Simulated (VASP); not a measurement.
# Ti2SnC (P6_3/mmc) in VASP: single point with r2SCAN

Aim: the single point of Ti2SnC with r2SCAN.

Program: VASP 6.6.1. These are calculated values, not measurements. Logs are shortened: lines on timing, memory, paths and dates and some standing lists are left out, and cuts for length are marked.

## Step 1: The cell of the first run

Symmetry: P6_3/mmc, No. 194, hexagonal system. The conventional cell has a = 3.101 Å, b = 3.101 Å, c = 13.432 Å, α = 90.00°, β = 90.00°, γ = 120.00°. Within 2.9 Å of Ti (site symmetry 3m) lie 3 C at 2.11 Å and 3 Ti at 2.85 Å and 3 Sn at 2.87 Å. Within 3.9 Å of Sn (site symmetry -6m2) lie 6 Ti at 2.87 Å and 6 Sn at 3.10 Å and 6 C at 3.81 Å. Within 2.8 Å of C (site symmetry -3m) lie 6 Ti at 2.11 Å.

## Step 2: Single point, r2SCAN (13.99 Å³/atom)

POSCAR reads:

```
Ti2SnC
1.0
    3.1014214261      0.0000000000      0.0000000000
   -1.5507107131      2.6859097428      0.0000000000
    0.0000000000      0.0000000000     13.4321628508
Ti Sn C
4 2 2
Direct
    0.3333333333      0.6666666667      0.0826062831
    0.3333333333      0.6666666667      0.4173937169
    0.6666666667      0.3333333333      0.5826062831
    0.6666666667      0.3333333333      0.9173937169
    0.3333333333      0.6666666667      0.7500000000
    0.6666666667      0.3333333333      0.2500000000
    0.0000000000      0.0000000000      0.0000000000
    0.0000000000      0.0000000000      0.5000000000
```

INCAR.step1 reads:

```
ALGO = Normal
EDIFF = 1E-4
ENCUT = 520
GGA = PE
ISMEAR = 0
LASPH = T
LCHARG = F
LREAL = F
LWAVE = T
NBANDS = 52
NELM = 100
PREC = Accurate
SIGMA = 0.1
```

INCAR.step2 reads:

```
ALGO = Normal
EDIFF = 1E-6
ENCUT = 520
ISIF = 2
ISMEAR = 0
ISTART = 1
LASPH = T
LCHARG = T
LELF = T
LMIXTAU = T
LREAL = F
LVHAR = T
LWAVE = F
METAGGA = R2SCAN
NBANDS = 52
NELM = 100
PREC = Accurate
SIGMA = 0.1
```

KPOINTS reads:

```
k-points
0
Gamma
  12 12 4
```

Potentials or basis: VASP PAW PBE potentials, release 64 (Ti_sv, Sn_d, C).

On the command line:

```console
$ cat potpaw_PBE.64/Ti_sv/POTCAR potpaw_PBE.64/Sn_d/POTCAR potpaw_PBE.64/C/POTCAR > POTCAR
$ cp INCAR.step1 INCAR
$ mpirun -np 1 vasp_std > vasp.out
$ cp INCAR.step2 INCAR
$ mpirun -np 1 vasp_std > vasp.out
```

OUTCAR:

```text
EDIFF = 1E-6
   ENCUT = 520
   ISIF = 2
   ISMEAR = 0
   ISTART = 1
   LASPH = T
   LREAL = F
   METAGGA = R2SCAN
   NELM = 100
   PREC = Accurate

 ion  position               nearest neighbor table
   1  0.333  0.667  0.083-   7 2.11   7 2.11   7 2.11   4 2.85   4 2.85   4 2.85   6 2.87   6 2.87
                             6 2.87
   2  0.333  0.667  0.417-   8 2.11   8 2.11   8 2.11   3 2.85   3 2.85   3 2.85   6 2.87   6 2.87
                             6 2.87
   3  0.667  0.333  0.583-   8 2.11   8 2.11   8 2.11   2 2.85   2 2.85   2 2.85   5 2.87   5 2.87
                             5 2.87
   4  0.667  0.333  0.917-   7 2.11   7 2.11   7 2.11   1 2.85   1 2.85   1 2.85   5 2.87   5 2.87
                             5 2.87
   5  0.333  0.667  0.750-   3 2.87   4 2.87   3 2.87   4 2.87   3 2.87   4 2.87
   6  0.667  0.333  0.250-   1 2.87   2 2.87   1 2.87   2 2.87   1 2.87   2 2.87
   7  0.000  0.000  0.000-   1 2.11   4 2.11   1 2.11   4 2.11   4 2.11   1 2.11
   8  0.000  0.000  0.500-   2 2.11   3 2.11   2 2.11   3 2.11   3 2.11   2 2.11

  LATTYP: Found a hexagonal cell.
 ALAT       =     3.1014214261
 C/A-ratio  =     4.3309699023

  Lattice vectors:

 A1 = (   3.1014214261,   0.0000000000,   0.0000000000)
 A2 = (  -1.5507107131,   2.6859097428,   0.0000000000)
 A3 = (   0.0000000000,   0.0000000000,  13.4321628508)

Analysis of symmetry for initial positions (statically):
=====================================================================
 Subroutine PRICEL returns:
 Original cell was already a primitive cell.

 Routine SETGRP: Setting up the symmetry group for a
 hexagonal supercell.

 Subroutine GETGRP returns: Found 24 space group operations
 (whereof 12 operations were pure point group operations)
 out of a pool of 24 trial point group operations.

The static configuration has the point symmetry D_3d.
 The point group associated with its full space group is D_6h.

Analysis of symmetry for dynamics (positions and initial velocities):
=====================================================================
 Subroutine PRICEL returns:
 Original cell was already a primitive cell.

 Routine SETGRP: Setting up the symmetry group for a
 hexagonal supercell.

 Subroutine GETGRP returns: Found 24 space group operations
 (whereof 12 operations were pure point group operations)
 out of a pool of 24 trial point group operations.

The dynamic configuration has the point symmetry D_3d.
 The point group associated with its full space group is D_6h.

 Subroutine INISYM returns: Found 24 space group operations
 (whereof 12 operations are pure point group operations),
 and found     1 'primitive' translations

----------------------------------------------------------------------------------------

                                     Primitive cell

  volume of cell :     111.8918

  direct lattice vectors                    reciprocal lattice vectors
     3.101421426  0.000000000  0.000000000     0.322432802  0.186156665  0.000000000
    -1.550710713  2.685909743  0.000000000     0.000000000  0.372313330  0.000000000
     0.000000000  0.000000000 13.432162851     0.000000000  0.000000000  0.074448174

  length of vectors
     3.101421426  3.101421426 13.432162851     0.372313330  0.372313330  0.074448174

  position of ions in fractional coordinates (direct lattice)
     0.333333333  0.666666667  0.082606283
     0.333333333  0.666666667  0.417393717
     0.666666667  0.333333333  0.582606283
     0.666666667  0.333333333  0.917393717
     0.333333333  0.666666667  0.750000000
     0.666666667  0.333333333  0.250000000
     0.000000000  0.000000000  0.000000000
     0.000000000  0.000000000  0.500000000

  ion indices of the primitive-cell ions
   primitive index   ion index
                 1           1
                 2           2
                 3           3
                 4           4
                 5           5
                 6           6
                 7           7
                 8           8

----------------------------------------------------------------------------------------

 KPOINTS: k-points

Automatic generation of k-mesh.
 Grid dimensions read from file:
 generate k-points for:   12   12    4

 Generating k-lattice:

  Cartesian coordinates                     Fractional coordinates (reciprocal lattice)
     0.026869400  0.015513055  0.000000000     0.083333333 -0.000000000  0.000000000
     0.000000000  0.031026111  0.000000000     0.000000000  0.083333333  0.000000000
     0.000000000  0.000000000  0.018612044     0.000000000  0.000000000  0.250000000

  Length of vectors
     0.031026111  0.031026111  0.018612044

  Shift w.r.t. Gamma in fractional coordinates (k-lattice)
     0.000000000  0.000000000  0.000000000

 Subroutine IBZKPT returns following result:
 ===========================================

 Found     57 irreducible k-points:

 Following reciprocal coordinates:
            Coordinates               Weight
  0.000000  0.000000  0.000000      1.000000
  0.083333 -0.000000  0.000000      6.000000
  0.166667 -0.000000  0.000000      6.000000
  0.250000 -0.000000  0.000000      6.000000
  0.333333 -0.000000  0.000000      6.000000
  0.416667 -0.000000  0.000000      6.000000
[... 16 lines left out ...]
  0.250000 -0.000000  0.250000     12.000000
  0.333333 -0.000000  0.250000     12.000000
 [... further k-points ...]
   k-points           NKPTS =     57   k-points in BZ     NKDIM =     57   number of bands    NBANDS=     52
   number of dos      NEDOS =    301   number of ions     NIONS =      8
   total plane-waves  NPLWV =  57600
   dimension x,y,z NGX =    24 NGY =   24 NGZ =  100
   dimension x,y,z NGXF=    48 NGYF=   48 NGZF=  200
   ions per type =               4   2   2
   NGX,Y,Z   is equivalent  to a cutoff of  12.86, 12.86, 12.38 a.u.
   NGXF,Y,Z  is equivalent  to a cutoff of  25.73, 25.73, 24.75 a.u.
 SYSTEM =  unknown system
   PREC   = accura    normal or accurate (medium, high low for compatibility)
   ISTART =      1    job   : 0-new  1-cont  2-samecut
   ICHARG =      0    charge: 1-file 2-atom 10-const
   ISPIN  =      1    spin polarized calculation?
   LNONCOLLINEAR =      F non collinear calculations
   LSORBIT =      F    spin-orbit coupling
   LASPH  =      T    aspherical Exc in radial PAW
   ENCUT  =  520.0 eV  38.22 Ry    6.18 a.u.   5.77  5.77 24.97*2*pi/ulx,y,z
   NELM   =    100;   NELMIN=  2; NELMDL=  0     # of ELM steps
   EDIFF  = 0.1E-05   stopping-criterion for ELM
   LREAL  =      F    real-space projection
   EDIFFG = 0.1E-04   stopping-criterion for IOM
   NSW    =      0    number of steps for IOM
   IBRION =     -1    ionic relax: 0-MD 1-quasi-New 2-CG
   NFREE  =      0    steps in history (QN), initial steepest desc. (CG)
   ISIF   =      2    stress and relaxation
   ISYM   =      2    0-nonsym 1-usesym 2-fastsym
   POTIM  = 0.5000    time-step for ionic-motion
   TEBEG  =    0.0;   TEEND  =   0.0 temperature during run
   PSTRESS=    0.0 pullay stress
   NELECT =      84.0000    total number of electrons
   NUPDOWN=      -1.0000    fix difference up-down
   EMIN   =  10.00;   EMAX   =-10.00  energy-range for DOS
   EFERMI =   0.00;   METHOD = LEGACY
   ISMEAR =     0;   SIGMA  =   0.10  broadening in eV -4-tet -1-fermi 0-gaus
   EFERMI_NEDOS =   21; number of points for ismear=-14 and -15
   IALGO  =     38    algorithm
   IMIX   =      4    mixing-type and parameters
     AMIX     =   0.40;   BMIX     =  1.00
     AMIX_MAG =   1.60;   BMIX_MAG =  1.00
  volume/ion in A,a.u.               =      13.99        94.39
  Fermi-wavevector in a.u.,A,eV,Ry     =   1.487882  2.811690 30.120488  2.213793
  Thomas-Fermi vector in A             =   2.600987
   LORBIT       =      0    0 simple, 1 ext, 2 COOP (PROOUT), +10 PAW based schemes
   METAGGA = R2SCAN    functional components
   LHFCALC =     F    Hartree Fock is set to
   AEXX    =    0.0000 exact exchange contribution
   IVDW    =     0    specifies the selected vdW correction
   LEPSILON=     F    determine dielectric tensor
   LRPA    =     F    only Hartree local field effects (RPA)
 non-spin polarized calculation
 Gauss-broadening in eV      SIGMA  =   0.10
  energy-cutoff  :      520.00
  volume of cell :      111.89
 maximum number of plane-waves:      3039
 NGX is ok and might be reduce to    24
   NGX = 11   NGY = 11   NGZ = 49

 number of electron      84.0000005 magnetization

 Free energy of the ion-electron system (eV)
  ---------------------------------------------------
  ext. energy  EPLUGINS =         0.00000000
  ---------------------------------------------------
  free energy    TOTEN  =      -127.35694648 eV

  energy without entropy =     -127.33719813  energy(sigma->0) =     -127.34707230

 E-fermi :  10.7666     XC(G=0): -13.1917

 val. band max:       10.7659592743   @ k =   0.1667   0.0833   0.0000
 cond. band min:      10.7991698120   @ k =   0.2500   0.1667   0.0000
 fundamental gap:      0.0332105377
 Fermi energy:        10.7665909903

 k-point     1 :       0.0000    0.0000    0.0000
  band No.  band energies     occupation
      1     -48.5417      2.00000
      2     -48.5416      2.00000
      3     -48.4551      2.00000
      4     -48.4549      2.00000
      5     -24.0812      2.00000
      6     -24.0758      2.00000
[... 44 lines left out ...]
     51      13.1982      0.00000
     52      13.1982      0.00000

 k-point     2 :       0.0833   -0.0000    0.0000
  band No.  band energies     occupation
      1     -48.5375      2.00000
      2     -48.5374      2.00000
      3     -48.4535      2.00000
      4     -48.4533      2.00000
      5     -24.0739      2.00000
      6     -24.0689      2.00000
[... 44 lines left out ...]
     51      13.2513      0.00000
     52      13.2562      0.00000
[... 1153 lines left out ...]
     51      13.3636      0.00000
     52      13.6497      0.00000

 k-point    24 :       0.3333   -0.0000    0.2500
  band No.  band energies     occupation
      1     -48.4909      2.00000
      2     -48.4909      2.00000
      3     -48.4409      2.00000
      4     -48.4408      2.00000
      5     -24.0141      2.00000
      6     -24.0135      2.00000
[... 44 lines left out ...]
     51      13.2591      0.00000
     52      13.3692      0.00000

 [... further k-points ...]

------------------------ aborting loop because EDIFF is reached ----------------------------------------

  FORCE on cell =-STRESS in cart. coord.  units (eV):
  Direction    XX          YY          ZZ          XY          YZ          ZX
  --------------------------------------------------------------------------------------
  -------------------------------------------------------------------------------------
  Total        7.7332275      7.7332275      7.6599714     -0.0000000      0.0000000      0.0000000
  in kB      110.7320200    110.7320200    109.6830667     -0.0000000      0.0000000      0.0000000
  external PRESSURE =     110.3823689 kB  Pullay stress =       0.0000000 kB

 VOLUME and BASIS-vectors are now :
 -----------------------------------------------------------------------------
  energy-cutoff  :      520.00
  volume of cell :      111.89
      direct lattice vectors                 reciprocal lattice vectors
     3.101421426  0.000000000  0.000000000     0.322432802  0.186156665  0.000000000
    -1.550710713  2.685909743  0.000000000     0.000000000  0.372313330  0.000000000
     0.000000000  0.000000000 13.432162851     0.000000000  0.000000000  0.074448174

 POSITION                                       TOTAL-FORCE (eV/Angst)
 -----------------------------------------------------------------------------------
     -0.00000      1.79061      1.10958         0.000000     -0.000000      0.078903
     -0.00000      1.79061      5.60650        -0.000000     -0.000000     -0.078903
      1.55071      0.89530      7.82566         0.000000     -0.000000      0.078903
      1.55071      0.89530     12.32258        -0.000000      0.000000     -0.078903
     -0.00000      1.79061     10.07412        -0.000000      0.000000      0.000000
      1.55071      0.89530      3.35804         0.000000     -0.000000      0.000000
      0.00000      0.00000      0.00000        -0.000000      0.000000      0.000000
      0.00000      0.00000      6.71608        -0.000000      0.000000      0.000000
 -----------------------------------------------------------------------------------
    total drift:                               -0.000000      0.000000     -0.000000

  FREE ENERGIE OF THE ION-ELECTRON SYSTEM (eV)
  ---------------------------------------------------
  free  energy   TOTEN  =      -127.3569464751 eV

  energy  without entropy=     -127.3371981261  energy(sigma->0) =     -127.34707230
```

It took 25 min on 1 thread of Intel Xeon 8481C, shared host; peak memory 0.43 GiB.

Results:

```
Free energy            : -127.3569 eV
Pressure               : 11.0 GPa
Largest force          : 0.079 eV/Å
Band gap on the k mesh : zero (bands 42 and 43 overlap by 1.31 eV)
```

Forces on the atoms (eV/Å):
```
Ti   0.000  0.000  0.079
Ti   0.000  0.000 -0.079
Ti   0.000  0.000  0.079
Ti   0.000  0.000 -0.079
Sn   0.000  0.000  0.000
Sn   0.000  0.000  0.000
C    0.000  0.000  0.000
C    0.000  0.000  0.000
```

Caveat: the cell stands under pressure; the PAW data sets were made with another functional, which shifts forces and pressure a little; spin-orbit coupling is left out, which moves the levels of the heavy elements.

The gap in the log of VASP goes by the Fermi energy; the results here count the filled bands.